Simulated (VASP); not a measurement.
# CdAg (R-3m) in VASP: a series of runs

Runs on CdAg. Level: PBEsol. Tasks: single point.

All numbers are computed with VASP 6.6.1; they aren't measurements. Logs are shortened: lines on timing, memory, paths and dates and some standing lists are left out, and cuts for length are marked.

### Step 1. The cell of the first run

The structure is trigonal, space group R-3m (No. 166). The conventional cell has a = 4.756 Å, b = 4.756 Å, c = 5.652 Å, α = 90.00°, β = 90.00°, γ = 120.00°. Cd (site symmetry -3m) has 8 Ag at 2.83 to 2.90 Å and 6 Cd at 3.33 Å within 3.7 Å. Within 3.7 Å of Ag (site symmetry -3m) lie 8 Cd at 2.83 to 2.90 Å and 6 Ag at 3.33 Å.

### Step 2. Single point, PBEsol (equal xy, yz and zx shear strains of -2 %)

INCAR

```
SYSTEM = CdAg
ALGO     = Normal         ! electronic algorithm
EDIFF    = 1E-6           ! SCF threshold, eV
ENCUT    = 520            ! plane-wave cutoff, eV
GGA      = PS             ! functional
ISIF     = 2              ! what is computed and relaxed
ISMEAR   = -1             ! smearing method
LASPH    = .True.         ! aspherical terms in the spheres
LCHARG   = .False.        ! write CHGCAR
LREAL    = .False.        ! projectors in reciprocal space
LWAVE    = .False.        ! write WAVECAR
NBANDS   = 18             ! bands
NELM     = 100            ! most SCF steps
PREC     = Accurate       ! precision mode
SIGMA    = 0.05           ! smearing width, eV
```

KPOINTS

```
k-points
0
Gamma
  12 12 12
  0 0 0
```

POSCAR

```
CdAg
1.0
    3.3300000000     -0.0333000000     -0.0333000000
   -0.0333000000      3.3300000000     -0.0333000000
   -0.0333000000     -0.0333000000      3.3300000000
Cd Ag
1 1
Direct
    0.5000000000      0.5000000000      0.5000000000
    0.0000000000      0.0000000000      0.0000000000
```

Potentials or basis: VASP PAW PBE potentials, release 64 (Cd, Ag).

On the command line:

```bash
cat potpaw_PBE.64/Cd/POTCAR potpaw_PBE.64/Ag/POTCAR > POTCAR
mpirun -np 1 vasp_std > vasp.out
```

OUTCAR:

```text
SYSTEM = CdAg
   EDIFF = 1E-6
   ENCUT = 520
   GGA = PS
   ISIF = 2
   ISMEAR = -1
   LASPH = .True.
   LREAL = .False.
   NELM = 100
   PREC = Accurate

 ion  position               nearest neighbor table
   1  0.500  0.500  0.500-   2 2.83   2 2.83   2 2.90   2 2.90   2 2.90   2 2.90   2 2.90   2 2.90

   2  0.000  0.000  0.000-   1 2.83   1 2.83   1 2.90   1 2.90   1 2.90   1 2.90   1 2.90   1 2.90

  LATTYP: Found a trigonal (rhomboedric) cell.
 ALAT       =     3.3303329834
 COS(alpha) =    -0.0198960208

  Lattice vectors:

 A1 = (   3.3300000000,  -0.0333000000,  -0.0333000000)
 A2 = (  -0.0333000000,   3.3300000000,  -0.0333000000)
 A3 = (  -0.0333000000,  -0.0333000000,   3.3300000000)

Analysis of symmetry for initial positions (statically):
=====================================================================
 Subroutine PRICEL returns:
 Original cell was already a primitive cell.

 Routine SETGRP: Setting up the symmetry group for a
 trigonal (rhombohedral) supercell.

 Subroutine GETGRP returns: Found 12 space group operations
 (whereof 12 operations were pure point group operations)
 out of a pool of 12 trial point group operations.

The static configuration has the point symmetry D_3d.

Analysis of symmetry for dynamics (positions and initial velocities):
=====================================================================
 Subroutine PRICEL returns:
 Original cell was already a primitive cell.

 Routine SETGRP: Setting up the symmetry group for a
 trigonal (rhombohedral) supercell.

 Subroutine GETGRP returns: Found 12 space group operations
 (whereof 12 operations were pure point group operations)
 out of a pool of 12 trial point group operations.

The dynamic configuration has the point symmetry D_3d.

 Subroutine INISYM returns: Found 12 space group operations
 (whereof 12 operations are pure point group operations),
 and found     1 'primitive' translations

----------------------------------------------------------------------------------------

                                     Primitive cell

  volume of cell :      36.9149

  direct lattice vectors                    reciprocal lattice vectors
     3.330000000 -0.033300000 -0.033300000     0.300360979  0.003033949  0.003033949
    -0.033300000  3.330000000 -0.033300000     0.003033949  0.300360979  0.003033949
    -0.033300000 -0.033300000  3.330000000     0.003033949  0.003033949  0.300360979

  length of vectors
     3.330332983  3.330332983  3.330332983     0.300391624  0.300391624  0.300391624

  position of ions in fractional coordinates (direct lattice)
     0.500000000  0.500000000  0.500000000
     0.000000000  0.000000000  0.000000000

  ion indices of the primitive-cell ions
   primitive index   ion index
                 1           1
                 2           2

----------------------------------------------------------------------------------------

 KPOINTS: k-points

Automatic generation of k-mesh.
 Grid dimensions read from file:
 generate k-points for:   12   12   12

 Generating k-lattice:

  Cartesian coordinates                     Fractional coordinates (reciprocal lattice)
     0.025030082  0.000252829  0.000252829     0.083333333 -0.000000000 -0.000000000
     0.000252829  0.025030082  0.000252829    -0.000000000  0.083333333 -0.000000000
     0.000252829  0.000252829  0.025030082    -0.000000000 -0.000000000  0.083333333

  Length of vectors
     0.025032635  0.025032635  0.025032635

  Shift w.r.t. Gamma in fractional coordinates (k-lattice)
     0.000000000  0.000000000  0.000000000

 Subroutine IBZKPT returns following result:
 ===========================================

 Found    189 irreducible k-points:

 Following reciprocal coordinates:
            Coordinates               Weight
  0.000000  0.000000  0.000000      1.000000
  0.083333  0.000000  0.000000      6.000000
  0.166667  0.000000  0.000000      6.000000
  0.250000  0.000000  0.000000      6.000000
  0.333333 -0.000000  0.000000      6.000000
  0.416667  0.000000  0.000000      6.000000
[... 16 lines left out ...]
  0.500000  0.166667  0.000000     12.000000
 -0.416667  0.166667  0.000000     12.000000
 [... further k-points ...]
   k-points           NKPTS =    189   k-points in BZ     NKDIM =    189   number of bands    NBANDS=     18
   number of dos      NEDOS =    301   number of ions     NIONS =      2
   total plane-waves  NPLWV =  21952
   dimension x,y,z NGX =    28 NGY =   28 NGZ =   28
   dimension x,y,z NGXF=    56 NGYF=   56 NGZF=   56
   ions per type =               1   1
   NGX,Y,Z   is equivalent  to a cutoff of  13.98, 13.98, 13.98 a.u.
   NGXF,Y,Z  is equivalent  to a cutoff of  27.95, 27.95, 27.95 a.u.
 SYSTEM =  CdAg
   PREC   = accura    normal or accurate (medium, high low for compatibility)
   ISTART =      0    job   : 0-new  1-cont  2-samecut
   ICHARG =      2    charge: 1-file 2-atom 10-const
   ISPIN  =      1    spin polarized calculation?
   LNONCOLLINEAR =      F non collinear calculations
   LSORBIT =      F    spin-orbit coupling
   LASPH  =      T    aspherical Exc in radial PAW
   ENCUT  =  520.0 eV  38.22 Ry    6.18 a.u.   6.19  6.19  6.19*2*pi/ulx,y,z
   NELM   =    100;   NELMIN=  2; NELMDL= -5     # of ELM steps
   EDIFF  = 0.1E-05   stopping-criterion for ELM
   LREAL  =      F    real-space projection
[... 7 lines left out ...]
   TEBEG  =    0.0;   TEEND  =   0.0 temperature during run
   PSTRESS=    0.0 pullay stress
   NELECT =      23.0000    total number of electrons
   NUPDOWN=      -1.0000    fix difference up-down
   EMIN   =  10.00;   EMAX   =-10.00  energy-range for DOS
   EFERMI =   0.00;   METHOD = LEGACY
   ISMEAR =    -1;   SIGMA  =   0.05  broadening in eV -4-tet -1-fermi 0-gaus
   EFERMI_NEDOS =   21; number of points for ismear=-14 and -15
   IALGO  =     38    algorithm
   IMIX   =      4    mixing-type and parameters
     AMIX     =   0.40;   BMIX     =  1.00
     AMIX_MAG =   1.60;   BMIX_MAG =  1.00
  volume/ion in A,a.u.               =      18.46       124.56
  Fermi-wavevector in a.u.,A,eV,Ry     =   1.398246  2.642302 26.600642  1.955092
  Thomas-Fermi vector in A             =   2.521423
   LORBIT       =      0    0 simple, 1 ext, 2 COOP (PROOUT), +10 PAW based schemes
   GGA     = PS    functional components
   LHFCALC =     F    Hartree Fock is set to
   AEXX    =    0.0000 exact exchange contribution
   IVDW    =     0    specifies the selected vdW correction
   LEPSILON=     F    determine dielectric tensor
   LRPA    =     F    only Hartree local field effects (RPA)
 non-spin polarized calculation
  energy-cutoff  :      520.00
  volume of cell :       36.91
 maximum number of plane-waves:      1009
 NGX is ok and might be reduce to    28
   NGX = 13   NGY = 13   NGZ = 13

 number of electron      22.9999997 magnetization

 Free energy of the ion-electron system (eV)
  ---------------------------------------------------
  ext. energy  EPLUGINS =         0.00000000
  ---------------------------------------------------
  free energy    TOTEN  =        -4.64501340 eV

  energy without entropy =       -4.64106003  energy(sigma->0) =       -4.64303672

 E-fermi :   5.6498     XC(G=0): -12.0254

 val. band max:        5.6442965369   @ k =  -0.4167   0.4167   0.1667
 cond. band min:       5.6511577789   @ k =   0.3333   0.1667   0.1667
 fundamental gap:      0.0068612420
 Fermi energy:         5.6498009131

 k-point     1 :       0.0000    0.0000    0.0000
  band No.  band energies     occupation
      1      -3.7158      2.00000
      2      -3.7158      2.00000
      3      -3.1816      2.00000
      4      -3.0532      2.00000
      5      -2.9755      2.00000
      6      -2.9755      2.00000
[... 10 lines left out ...]
     17      16.4764      0.00000
     18      22.2096      0.00000

 k-point     2 :       0.0833    0.0000    0.0000
  band No.  band energies     occupation
      1      -3.7010      2.00000
      2      -3.6794      2.00000
      3      -3.0959      2.00000
      4      -3.0322      2.00000
      5      -2.9852      2.00000
      6      -2.9732      2.00000
[... 10 lines left out ...]
     17      17.1700      0.00000
     18      21.9500      0.00000

 k-point     3 :       0.1667    0.0000    0.0000
  band No.  band energies     occupation
      1      -3.6599      2.00000
      2      -3.5849      2.00000
      3      -3.0758      2.00000
      4      -3.0116      2.00000
      5      -2.9613      2.00000
      6      -2.7347      2.00000
[... 10 lines left out ...]
     17      19.1433      0.00000
     18      21.0894      0.00000

 k-point     4 :       0.2500    0.0000    0.0000
  band No.  band energies     occupation
      1      -3.6022      2.00000
      2      -3.4614      2.00000
      3      -3.0950      2.00000
      4      -3.0474      2.00000
      5      -2.9358      2.00000
      6      -2.1992      2.00000
[... 10 lines left out ...]
     17      20.1193      0.00000
     18      20.6586      0.00000

 k-point     5 :       0.3333   -0.0000    0.0000
  band No.  band energies     occupation
      1      -3.5424      2.00000
      2      -3.3408      2.00000
      3      -3.1188      2.00000
      4      -3.0828      2.00000
      5      -2.9059      2.00000
      6      -1.4928      2.00000
[... 10 lines left out ...]
     17      19.1101      0.00000
     18      19.1122      0.00000

 k-point     6 :       0.4167    0.0000    0.0000
  band No.  band energies     occupation
      1      -3.4974      2.00000
      2      -3.2539      2.00000
      3      -3.1360      2.00000
      4      -3.1084      2.00000
      5      -2.8825      2.00000
      6      -0.7436      2.00000
[... 10 lines left out ...]
     17      17.6181      0.00000
     18      17.7315      0.00000

 k-point     7 :       0.5000    0.0000    0.0000
  band No.  band energies     occupation
      1      -3.4806      2.00000
      2      -3.2233      2.00000
      3      -3.1412      2.00000
      4      -3.1177      2.00000
      5      -2.8737      2.00000
      6      -0.3530      2.00000
[... 10 lines left out ...]
     17      17.1579      0.00000
     18      17.1887      0.00000

 k-point     8 :       0.0833    0.0833    0.0000
  band No.  band energies     occupation
      1      -3.6750      2.00000
      2      -3.6523      2.00000
      3      -3.0572      2.00000
      4      -3.0116      2.00000
      5      -2.9961      2.00000
      6      -2.9167      2.00000
[... 10 lines left out ...]
     17      17.3070      0.00000
     18      21.8723      0.00000
[... 229 lines left out ...]
     17      19.2060      0.00000
     18      19.7557      0.00000

 k-point    20 :       0.2500    0.1667   -0.0000
  band No.  band energies     occupation
      1      -3.5289      2.00000
      2      -3.3454      2.00000
      3      -3.2091      2.00000
      4      -3.0932      2.00000
      5      -2.9815      2.00000
      6      -1.7076      2.00000
[... 10 lines left out ...]
     17      19.6799      0.00000
     18      20.2528      0.00000

 k-point    21 :       0.3333    0.1667   -0.0000
  band No.  band energies     occupation
      1      -3.4831      2.00000
      2      -3.2782      2.00000
      3      -3.2104      2.00000
      4      -3.1324      2.00000
      5      -2.9865      2.00000
      6      -1.0357      2.00000
[... 10 lines left out ...]
     17      19.1129      0.00000
     18      19.6649      0.00000

 k-point    22 :       0.4167    0.1667   -0.0000
  band No.  band energies     occupation
      1      -3.4515      2.00000
      2      -3.3151      2.00000
      3      -3.1643      2.00000
      4      -3.1265      2.00000
      5      -2.9935      2.00000
      6      -0.3646      2.00000
[... 10 lines left out ...]
     17      17.9085      0.00000
     18      18.4710      0.00000

 k-point    23 :       0.5000    0.1667    0.0000
  band No.  band energies     occupation
      1      -3.4422      2.00000
      2      -3.3335      2.00000
      3      -3.1794      2.00000
      4      -3.0981      2.00000
      5      -2.9961      2.00000
      6       0.0807      2.00000
[... 10 lines left out ...]
     17      17.3064      0.00000
     18      18.0715      0.00000

 k-point    24 :      -0.4167    0.1667    0.0000
  band No.  band energies     occupation
      1      -3.4586      2.00000
      2      -3.3267      2.00000
      3      -3.1791      2.00000
      4      -3.1307      2.00000
      5      -2.9908      2.00000
      6      -0.4126      2.00000
[... 10 lines left out ...]
     17      17.8511      0.00000
     18      18.7240      0.00000

 [... further k-points ...]

------------------------ aborting loop because EDIFF is reached ----------------------------------------

  FORCE on cell =-STRESS in cart. coord.  units (eV):
  Direction    XX          YY          ZZ          XY          YZ          ZX
  --------------------------------------------------------------------------------------
  -------------------------------------------------------------------------------------
  Total       -0.2766485     -0.2766485     -0.2766485      0.2421487      0.2421487      0.2421487
  in kB      -12.0070807    -12.0070807    -12.0070807     10.5097212     10.5097212     10.5097212
  external PRESSURE =     -12.0070807 kB  Pullay stress =       0.0000000 kB

 VOLUME and BASIS-vectors are now :
 -----------------------------------------------------------------------------
  energy-cutoff  :      520.00
  volume of cell :       36.91
      direct lattice vectors                 reciprocal lattice vectors
     3.330000000 -0.033300000 -0.033300000     0.300360979  0.003033949  0.003033949
    -0.033300000  3.330000000 -0.033300000     0.003033949  0.300360979  0.003033949
    -0.033300000 -0.033300000  3.330000000     0.003033949  0.003033949  0.300360979

 POSITION                                       TOTAL-FORCE (eV/Angst)
 -----------------------------------------------------------------------------------
      1.63170      1.63170      1.63170         0.000000      0.000000      0.000000
      0.00000      0.00000      0.00000        -0.000000     -0.000000      0.000000
 -----------------------------------------------------------------------------------
    total drift:                               -0.000000      0.000000      0.000000

  FREE ENERGIE OF THE ION-ELECTRON SYSTEM (eV)
  ---------------------------------------------------
  free  energy   TOTEN  =        -4.6450133963 eV

  energy  without entropy=       -4.6410600348  energy(sigma->0) =       -4.64303672
```

Wall time 77 s (1 thread of Intel Xeon Platinum 8259CL at 2.50GHz (Skylake/Cascade Lake), shared host); peak memory 0.26 GiB.

What came out:

```yaml
Free_energy: -4.6450 eV
Pressure: -1.2 GPa
Band_gap_on_the_k_mesh: zero (an odd number of electrons rules out a gap without spin polarisation)
```

Stress tensor (GPa, compression positive):
```
-1.20  1.05  1.05
 1.05 -1.20  1.05
 1.05  1.05 -1.20
```

Caveat: the cell differs from its parent crystal (equal xy, yz and zx shear strains of -2 %); the PAW data sets were made with another functional, which shifts forces and pressure a little.

### Step 3. Single point, PBEsol (equal xy, yz and zx shear strains of -1 %)

INCAR

```
SYSTEM = CdAg
PREC = Accurate ; ENCUT = 520
EDIFF = 1E-7 ; ISMEAR = -1
SIGMA = 0.05 ; LREAL = .FALSE.
LASPH = .TRUE. ; NELM = 80
ALGO = Normal ; ISIF = 2
LWAVE = .FALSE. ; LCHARG = .FALSE.
GGA = PS ; NBANDS = 18
```

KPOINTS

```
regular mesh
0
G
  12 12 12
  0 0 0
```

POSCAR

```
CdAg
1.0
    3.3300000000     -0.0166500000     -0.0166500000
   -0.0166500000      3.3300000000     -0.0166500000
   -0.0166500000     -0.0166500000      3.3300000000
Cd Ag
1 1
Direct
    0.5000000000      0.5000000000      0.5000000000
    0.0000000000      0.0000000000      0.0000000000
```

Potentials or basis: VASP PAW PBE potentials, release 64 (Cd, Ag).

On the command line:

```bash
cat potpaw_PBE.64/Cd/POTCAR potpaw_PBE.64/Ag/POTCAR > POTCAR
mpirun -np 1 vasp_std > vasp.out
```

Wall time 93 s (1 thread of Intel Xeon Platinum 8259CL at 2.50GHz (Skylake/Cascade Lake), shared host); peak memory 0.26 GiB.

It converged, with:

- Free energy: -4.6502 eV
- Pressure: -1.3 GPa
- Band gap on the k mesh: zero (an odd number of electrons rules out a gap without spin polarisation)

Stress tensor (GPa, compression positive):
```
-1.29  0.47  0.47
 0.47 -1.29  0.47
 0.47  0.47 -1.29
```

Levels at points of the mesh, in eV from the Fermi level:
| k point | band 7 | band 8 | band 9 | band 10 | band 11 | band 12 | band 13 | band 14 | band 15 | band 16 |
| --- | --- | --- | --- | --- | --- | --- | --- | --- | --- | --- |
| (0.00, 0.00, 0.00) | -5.15 | -5.15 | -4.27 | -4.27 | -4.26 | 4.99 | 5.06 | 5.06 | 9.62 | 10.83 |
| (0.50, 0.00, 0.00) | -5.40 | -4.95 | -4.92 | -4.69 | -4.44 | -2.84 | 10.33 | 10.34 | 10.70 | 10.70 |
| (0.50, 0.50, 0.00) | -4.87 | -4.37 | -4.35 | -4.02 | -1.50 | -1.39 | 1.41 | 1.91 | 11.24 | 11.82 |
| (0.50, 0.50, 0.50) | -5.74 | -5.74 | -3.99 | -3.99 | 2.38 | 4.11 | 4.11 | 4.27 | 4.27 | 4.27 |

Caveat: the cell differs from its parent crystal (equal xy, yz and zx shear strains of -1 %); the PAW data sets were made with another functional, which shifts forces and pressure a little.

(Continued in part 2 of 2.)
